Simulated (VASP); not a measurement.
# LiCd (Fd-3m) in VASP: settings compared, part 2 of 3

VASP 6.6.1. The steps go on from the part before.

### 5 Relaxation of cell and atoms, PBEsol+D3(BJ)

This run uses another cell than the first one, of 18.50 Å³/atom.

The input, INCAR:

```
SYSTEM = LiCd
PREC     = Accurate       ! precision mode
ENCUT    = 600            ! plane-wave cutoff, eV
EDIFF    = 1E-6           ! SCF threshold, eV
ISMEAR   = -1             ! smearing method
SIGMA    = 0.05           ! smearing width, eV
LREAL    = .False.        ! projectors in reciprocal space
LASPH    = .True.         ! aspherical terms in the spheres
NELM     = 60             ! most SCF steps
ALGO     = Normal         ! electronic algorithm
ISIF     = 3              ! what is computed and relaxed
LWAVE    = .False.        ! write WAVECAR
LCHARG   = .False.        ! write CHGCAR
GGA      = PS             ! functional
IVDW     = 12             ! dispersion correction
IBRION   = 2              ! ionic algorithm
NSW      = 80             ! ionic steps
EDIFFG   = -0.01          ! ionic threshold
```

The input, KPOINTS:

```
Automatic mesh
0
Gamma
  7 7 7
  0 0 0
```

The input, POSCAR:

```
LiCd
1.0
    0.0000000000      3.3324203900      3.3324203900
    3.3324203900      0.0000000000      3.3324203900
    3.3324203900      3.3324203900      0.0000000000
Li Cd
2 2
Direct
    0.2500000000      0.2500000000      0.2500000000
    0.0000000000      0.0000000000      0.0000000000
    0.7500000000      0.7500000000      0.7500000000
    0.5000000000      0.5000000000      0.5000000000
```

Potentials or basis: VASP PAW PBE potentials, release 64 (Li_sv, Cd).

On the command line:

```console
$ cat potpaw_PBE.64/Li_sv/POTCAR potpaw_PBE.64/Cd/POTCAR > POTCAR
$ mpirun -np 1 vasp_std > vasp.out
```

OUTCAR:

```text
SYSTEM = LiCd
   PREC = Accurate
   ENCUT = 600
   EDIFF = 1E-6
   ISMEAR = -1
   LREAL = .False.
   LASPH = .True.
   NELM = 60
   ISIF = 3
   GGA = PS
   IVDW = 12
   IBRION = 2
   NSW = 80
   EDIFFG = -0.01
 IVDW          = 12

 ion  position               nearest neighbor table
   1  0.250  0.250  0.250-   4 2.89   4 2.89   4 2.89   4 2.89
   2  0.000  0.000  0.000-   3 2.89   3 2.89   3 2.89   3 2.89
   3  0.750  0.750  0.750-   2 2.89   4 2.89   4 2.89   4 2.89   4 2.89   2 2.89   2 2.89   2 2.89

   4  0.500  0.500  0.500-   1 2.89   3 2.89   1 2.89   1 2.89   1 2.89   3 2.89   3 2.89   3 2.89

  LATTYP: Found a face centered cubic cell.
 ALAT       =     6.6648407800

  Lattice vectors:

 A1 = (   0.0000000000,   3.3324203900,   3.3324203900)
 A2 = (   3.3324203900,   0.0000000000,   3.3324203900)
 A3 = (   3.3324203900,   3.3324203900,   0.0000000000)

Analysis of symmetry for initial positions (statically):
=====================================================================
 Subroutine PRICEL returns:
 Original cell was already a primitive cell.

 Routine SETGRP: Setting up the symmetry group for a
 face centered cubic supercell.

 Subroutine GETGRP returns: Found 48 space group operations
 (whereof 24 operations were pure point group operations)
 out of a pool of 48 trial point group operations.

The static configuration has the point symmetry T_d .
 The point group associated with its full space group is O_h .

Analysis of symmetry for dynamics (positions and initial velocities):
=====================================================================
 Subroutine PRICEL returns:
 Original cell was already a primitive cell.

 Routine SETGRP: Setting up the symmetry group for a
 face centered cubic supercell.

 Subroutine GETGRP returns: Found 48 space group operations
 (whereof 24 operations were pure point group operations)
 out of a pool of 48 trial point group operations.

The dynamic configuration has the point symmetry T_d .
 The point group associated with its full space group is O_h .

 Subroutine INISYM returns: Found 48 space group operations
 (whereof 24 operations are pure point group operations),
 and found     1 'primitive' translations

----------------------------------------------------------------------------------------

                                     Primitive cell

[... 97 lines left out ...]
   POTIM  = 0.5000    time-step for ionic-motion
   TEBEG  =    0.0;   TEEND  =   0.0 temperature during run
   PSTRESS=    0.0 pullay stress
   NELECT =      30.0000    total number of electrons
   NUPDOWN=      -1.0000    fix difference up-down
   EMIN   =  10.00;   EMAX   =-10.00  energy-range for DOS
   EFERMI =   0.00;   METHOD = LEGACY
   ISMEAR =    -1;   SIGMA  =   0.05  broadening in eV -4-tet -1-fermi 0-gaus
   EFERMI_NEDOS =   21; number of points for ismear=-14 and -15
   IALGO  =     38    algorithm
   IMIX   =      4    mixing-type and parameters
     AMIX     =   0.40;   BMIX     =  1.00
     AMIX_MAG =   1.60;   BMIX_MAG =  1.00
  volume/ion in A,a.u.               =      18.50       124.87
  Fermi-wavevector in a.u.,A,eV,Ry     =   1.211562  2.289519 19.971737  1.467881
  Thomas-Fermi vector in A             =   2.347073
   LORBIT       =      0    0 simple, 1 ext, 2 COOP (PROOUT), +10 PAW based schemes
   GGA     = PS    functional components
   LHFCALC =     F    Hartree Fock is set to
   AEXX    =    0.0000 exact exchange contribution
   IVDW    =    12    specifies the selected vdW correction
   LEPSILON=     F    determine dielectric tensor
   LRPA    =     F    only Hartree local field effects (RPA)
 conjugate gradient relaxation of ions
 non-spin polarized calculation
  energy-cutoff  :      600.00
  volume of cell :       74.01
 maximum number of plane-waves:      2499
 NGX is ok and might be reduce to    40
   NGX = 19   NGY = 19   NGZ = 19

--------------------------------------- Ionic step        1  -------------------------------------------

 number of electron      29.9999998 magnetization

 Free energy of the ion-electron system (eV)
  ---------------------------------------------------
  ext. energy  EPLUGINS =         0.00000000
  ---------------------------------------------------
  free energy    TOTEN  =        -7.38913291 eV

  energy without entropy =       -7.36322262  energy(sigma->0) =       -7.37617776

 E-fermi :   1.9481     XC(G=0):  -9.7402

 val. band max:        1.9446948600   @ k =  -0.1429   0.1429   0.0000
 cond. band min:       1.9484343184   @ k =   0.2857   0.2857   0.0000
 fundamental gap:      0.0037394584
 Fermi energy:         1.9480743479

 k-point     1 :       0.0000    0.0000    0.0000
  band No.  band energies     occupation
      1     -43.7042      2.00000
      2     -43.6794      2.00000
      3      -7.0092      2.00000
      4      -7.0092      2.00000
      5      -7.0092      2.00000
      6      -6.9707      2.00000
[... 512 lines left out ...]
--------------------------------------- Ionic step        3  -------------------------------------------

 number of electron      30.0000004 magnetization

 Free energy of the ion-electron system (eV)
  ---------------------------------------------------
  ext. energy  EPLUGINS =         0.00000000
  ---------------------------------------------------
  free energy    TOTEN  =        -7.35666832 eV

  energy without entropy =       -7.33498616  energy(sigma->0) =       -7.34582724

 E-fermi :   2.4238     XC(G=0): -10.1482

 val. band max:        2.4104081347   @ k =  -0.2857   0.1429   0.0000
 cond. band min:       2.4929502554   @ k =  -0.1429   0.1429   0.0000
 fundamental gap:      0.0825421206
 Fermi energy:         2.4237692889

 k-point     1 :       0.0000    0.0000    0.0000
  band No.  band energies     occupation
      1     -43.0548      2.00000
      2     -43.0197      2.00000
      3      -6.7535      2.00000
      4      -6.7535      2.00000
      5      -6.7535      2.00000
      6      -6.7129      2.00000
[... 464 lines left out ...]
  FREE ENERGIE OF THE ION-ELECTRON SYSTEM (eV)
  ---------------------------------------------------
  free  energy   TOTEN  =        -8.6573298645 eV

  energy  without entropy=       -8.6356477037  energy(sigma->0) =       -8.64648878

 reached required accuracy - stopping structural energy minimisation
```

OSZICAR:

```text
N       E                     dE             d eps       ncg     rms          rms(c)
DAV:   1     0.215307358465E+03    0.21531E+03   -0.15549E+04   760   0.176E+03
DAV:   2     0.316066995180E+01   -0.21215E+03   -0.20596E+03   772   0.410E+02
DAV:   3    -0.749316611145E+01   -0.10654E+02   -0.10581E+02  1280   0.838E+01
DAV:   4    -0.796974329341E+01   -0.47658E+00   -0.47186E+00   934   0.126E+01
[... 24 lines left out ...]
DAV:   4    -0.735672589345E+01    0.35154E-02   -0.57144E-03   845   0.637E-01    0.128E-01
DAV:   5    -0.735668539482E+01    0.40499E-04   -0.73395E-04  1084   0.213E-01    0.613E-02
DAV:   6    -0.735667223569E+01    0.13159E-04   -0.24757E-05   908   0.350E-02    0.385E-02
DAV:   7    -0.735666819774E+01    0.40380E-05   -0.57585E-05  1081   0.545E-02    0.112E-02
DAV:   8    -0.735666831820E+01   -0.12046E-06   -0.51339E-06   712   0.157E-02
   3 F= -.86573299E+01 E0= -.86464888E+01  d E =-.853216E-01
```

CONTCAR:

```text
LiCd
   1.00000000000000
     0.0000000000000000    3.2317870896265437    3.2317870896265437
     3.2317870896265437    0.0000000000000000    3.2317870896265437
     3.2317870896265437    3.2317870896265437    0.0000000000000000
  Li              Cd
     2     2
Direct
     0.2500000000000000    0.2500000000000000    0.2500000000000000
     0.0000000000000000    0.0000000000000000    0.0000000000000000
     0.7500000000000000    0.7500000000000000    0.7500000000000000
     0.5000000000000000    0.5000000000000000    0.5000000000000000

  0.00000000E+00  0.00000000E+00  0.00000000E+00
  0.00000000E+00  0.00000000E+00  0.00000000E+00
  0.00000000E+00  0.00000000E+00  0.00000000E+00
  0.00000000E+00  0.00000000E+00  0.00000000E+00
```

It took 2.2 min on 1 thread of Intel Xeon 8259CL, shared host; peak memory 0.27 GiB.

Results:

- Free energy: -8.6573 eV
- Relaxed volume: 16.88 Å³/atom
- Relaxed cell: a = 4.570 Å, b = 4.570 Å, c = 4.570 Å, α = 60.00°, β = 60.00°, γ = 60.00°
- Space group after relaxing (to 0.1 Å): Fd-3m (No. 227)
- Energy gained by relaxing: 21.3 meV/atom
- Ionic steps: 3
- Pressure after relaxing: -0.1 GPa
- Band gap on the k mesh: zero (bands 15 and 16 overlap by 4.61 eV)
- Dispersion energy per atom: -0.325 eV

Step by step:
```
step  energy change (eV)  largest force (eV/Å)  pressure (GPa)  volume (Å³)
   1              0.0000                0.0000           -3.74        74.01
   2             -0.0756                0.0000           -1.44        69.48
   3             -0.0853                0.0000           -0.07        67.51
```

Final structure:
```cif
data_structure
_symmetry_space_group_name_H-M 'P 1'
_symmetry_Int_Tables_number 1
_cell_length_a 4.5704
_cell_length_b 4.5704
_cell_length_c 4.5704
_cell_angle_alpha 60.000
_cell_angle_beta 60.000
_cell_angle_gamma 60.000
_cell_volume 67.51
loop_
_atom_site_label
_atom_site_type_symbol
_atom_site_fract_x
_atom_site_fract_y
_atom_site_fract_z
_atom_site_occupancy
Li1 Li 0.25000 0.25000 0.25000 1
Li2 Li 0.00000 0.00000 0.00000 1
Cd1 Cd 0.75000 0.75000 0.75000 1
Cd2 Cd 0.50000 0.50000 0.50000 1
```

Caveat: the cutoff is under 1.25 times the usual one of these potentials, so pressure, stress and relaxed cells hold a basis-set (Pulay) error; the PAW data sets were made with another functional, which shifts forces and pressure a little.

### 6 Relaxation of cell and atoms, PBEsol

This run uses another cell than the first one, of 18.50 Å³/atom.

The input, INCAR:

```
PREC = Accurate
ENCUT = 600
EDIFF = 1E-6
ISMEAR = -1
SIGMA = 0.05
LREAL = False
LASPH = True
NELM = 100
ALGO = Normal
ISIF = 3
LWAVE = False
LCHARG = False
GGA = PS
IBRION = 2
NSW = 80
EDIFFG = -0.01
```

The input, KPOINTS:

```
Automatic mesh
0
Gamma
  7 7 7
```

POSCAR is that of step 5.

Potentials or basis: VASP PAW PBE potentials, release 64 (Li_sv, Cd).

On the command line:

```console
$ cat potpaw_PBE.64/Li_sv/POTCAR potpaw_PBE.64/Cd/POTCAR > POTCAR
$ mpirun -np 1 vasp_std > vasp.out
```

OUTCAR:

```text
PREC = Accurate
   ENCUT = 600
   EDIFF = 1E-6
   ISMEAR = -1
   LREAL = False
   LASPH = True
   NELM = 100
   ISIF = 3
   GGA = PS
   IBRION = 2
   NSW = 80
   EDIFFG = -0.01

 ion  position               nearest neighbor table
   1  0.250  0.250  0.250-   4 2.89   4 2.89   4 2.89   4 2.89
   2  0.000  0.000  0.000-   3 2.89   3 2.89   3 2.89   3 2.89
   3  0.750  0.750  0.750-   2 2.89   4 2.89   4 2.89   4 2.89   4 2.89   2 2.89   2 2.89   2 2.89

   4  0.500  0.500  0.500-   1 2.89   3 2.89   1 2.89   1 2.89   1 2.89   3 2.89   3 2.89   3 2.89

  LATTYP: Found a face centered cubic cell.
 ALAT       =     6.6648407800

  Lattice vectors:

 A1 = (   0.0000000000,   3.3324203900,   3.3324203900)
 A2 = (   3.3324203900,   0.0000000000,   3.3324203900)
 A3 = (   3.3324203900,   3.3324203900,   0.0000000000)

Analysis of symmetry for initial positions (statically):
=====================================================================
 Subroutine PRICEL returns:
 Original cell was already a primitive cell.

 Routine SETGRP: Setting up the symmetry group for a
 face centered cubic supercell.

 Subroutine GETGRP returns: Found 48 space group operations
 (whereof 24 operations were pure point group operations)
 out of a pool of 48 trial point group operations.

The static configuration has the point symmetry T_d .
 The point group associated with its full space group is O_h .

Analysis of symmetry for dynamics (positions and initial velocities):
=====================================================================
 Subroutine PRICEL returns:
 Original cell was already a primitive cell.

 Routine SETGRP: Setting up the symmetry group for a
 face centered cubic supercell.

 Subroutine GETGRP returns: Found 48 space group operations
 (whereof 24 operations were pure point group operations)
 out of a pool of 48 trial point group operations.

The dynamic configuration has the point symmetry T_d .
 The point group associated with its full space group is O_h .

[... 104 lines left out ...]
   ISYM   =      2    0-nonsym 1-usesym 2-fastsym
   POTIM  = 0.5000    time-step for ionic-motion
   TEBEG  =    0.0;   TEEND  =   0.0 temperature during run
   PSTRESS=    0.0 pullay stress
   NELECT =      30.0000    total number of electrons
   NUPDOWN=      -1.0000    fix difference up-down
   EMIN   =  10.00;   EMAX   =-10.00  energy-range for DOS
   EFERMI =   0.00;   METHOD = LEGACY
   ISMEAR =    -1;   SIGMA  =   0.05  broadening in eV -4-tet -1-fermi 0-gaus
   EFERMI_NEDOS =   21; number of points for ismear=-14 and -15
   IALGO  =     38    algorithm
   IMIX   =      4    mixing-type and parameters
     AMIX     =   0.40;   BMIX     =  1.00
     AMIX_MAG =   1.60;   BMIX_MAG =  1.00
  volume/ion in A,a.u.               =      18.50       124.87
  Fermi-wavevector in a.u.,A,eV,Ry     =   1.211562  2.289519 19.971737  1.467881
  Thomas-Fermi vector in A             =   2.347073
   LORBIT       =      0    0 simple, 1 ext, 2 COOP (PROOUT), +10 PAW based schemes
   GGA     = PS    functional components
   LHFCALC =     F    Hartree Fock is set to
   AEXX    =    0.0000 exact exchange contribution
   IVDW    =     0    specifies the selected vdW correction
   LEPSILON=     F    determine dielectric tensor
   LRPA    =     F    only Hartree local field effects (RPA)
 conjugate gradient relaxation of ions
 non-spin polarized calculation
  energy-cutoff  :      600.00
  volume of cell :       74.01
 maximum number of plane-waves:      2499
 NGX is ok and might be reduce to    40
   NGX = 19   NGY = 19   NGZ = 19

--------------------------------------- Ionic step        1  -------------------------------------------

 number of electron      29.9999998 magnetization

 Free energy of the ion-electron system (eV)
  ---------------------------------------------------
  ext. energy  EPLUGINS =         0.00000000
  ---------------------------------------------------
  free energy    TOTEN  =        -7.38913291 eV

  energy without entropy =       -7.36322262  energy(sigma->0) =       -7.37617776

------------------------ aborting loop because EDIFF is reached ----------------------------------------

  FORCE on cell =-STRESS in cart. coord.  units (eV):
  Direction    XX          YY          ZZ          XY          YZ          ZX
  --------------------------------------------------------------------------------------
  -------------------------------------------------------------------------------------
  Total       -0.5024467     -0.5024467     -0.5024467      0.0000000      0.0000000      0.0000000
  in kB      -10.8765509    -10.8765509    -10.8765509      0.0000000      0.0000000      0.0000000
  external PRESSURE =     -10.8765509 kB  Pullay stress =       0.0000000 kB
[... 63 lines left out ...]
--------------------------------------- Ionic step        3  -------------------------------------------

 number of electron      29.9999998 magnetization

 Free energy of the ion-electron system (eV)
  ---------------------------------------------------
  ext. energy  EPLUGINS =         0.00000000
  ---------------------------------------------------
  free energy    TOTEN  =        -7.39638539 eV

  energy without entropy =       -7.37148459  energy(sigma->0) =       -7.38393499

 E-fermi :   2.0837     XC(G=0):  -9.8597

 val. band max:        2.0696125766   @ k =   0.2857   0.2857   0.0000
 cond. band min:       2.1020846341   @ k =  -0.1429   0.1429   0.0000
 fundamental gap:      0.0324720575
 Fermi energy:         2.0836677232

 k-point     1 :       0.0000    0.0000    0.0000
  band No.  band energies     occupation
      1     -43.5130      2.00000
      2     -43.4855      2.00000
      3      -6.9343      2.00000
      4      -6.9343      2.00000
      5      -6.9343      2.00000
      6      -6.8950      2.00000
[... 460 lines left out ...]
  FREE ENERGIE OF THE ION-ELECTRON SYSTEM (eV)
  ---------------------------------------------------
  free  energy   TOTEN  =        -7.3963853922 eV

  energy  without entropy=       -7.3714845929  energy(sigma->0) =       -7.38393499

 reached required accuracy - stopping structural energy minimisation
```

It took 1.8 min on 1 thread of Intel Xeon 8259CL, shared host; peak memory 0.26 GiB.

Results:

* Free energy: -7.3964 eV
* Relaxed volume: 18.00 Å³/atom
* Relaxed cell: a = 4.670 Å, b = 4.670 Å, c = 4.670 Å, α = 60.00°, β = 60.00°, γ = 60.00°
* Space group after relaxing (to 0.1 Å): Fd-3m (No. 227)
* Energy gained by relaxing: 1.8 meV/atom
* Ionic steps: 3
* Pressure after relaxing: 0.0 GPa
* Band gap on the k mesh: zero (bands 15 and 16 overlap by 4.38 eV)

Step by step:
```
step  energy change (eV)  largest force (eV/Å)  pressure (GPa)  volume (Å³)
   1              0.0000                0.0000           -1.09        74.01
   2             -0.0063                0.0000           -0.40        72.68
   3             -0.0073                0.0000           -0.03        72.02
```

Final structure:
```
Li Cd
1.0
     0.00000    3.30220    3.30220
     3.30220    0.00000    3.30220
     3.30220    3.30220    0.00000
Li Cd
2 2
Direct
  0.25000 0.25000 0.25000
  0.00000 0.00000 0.00000
  0.75000 0.75000 0.75000
  0.50000 0.50000 0.50000
```

Levels at points of the mesh, in eV from the Fermi level:
```
           k point  band 13  band 14  band 15  band 16  band 17  band 18
(0.00, 0.00, 0.00)    -7.21     3.42     3.42     3.42     3.47     3.47
```

Caveat: the cutoff is under 1.25 times the usual one of these potentials, so pressure, stress and relaxed cells hold a basis-set (Pulay) error; the PAW data sets were made with another functional, which shifts forces and pressure a little.

[end of part 2 of 3]
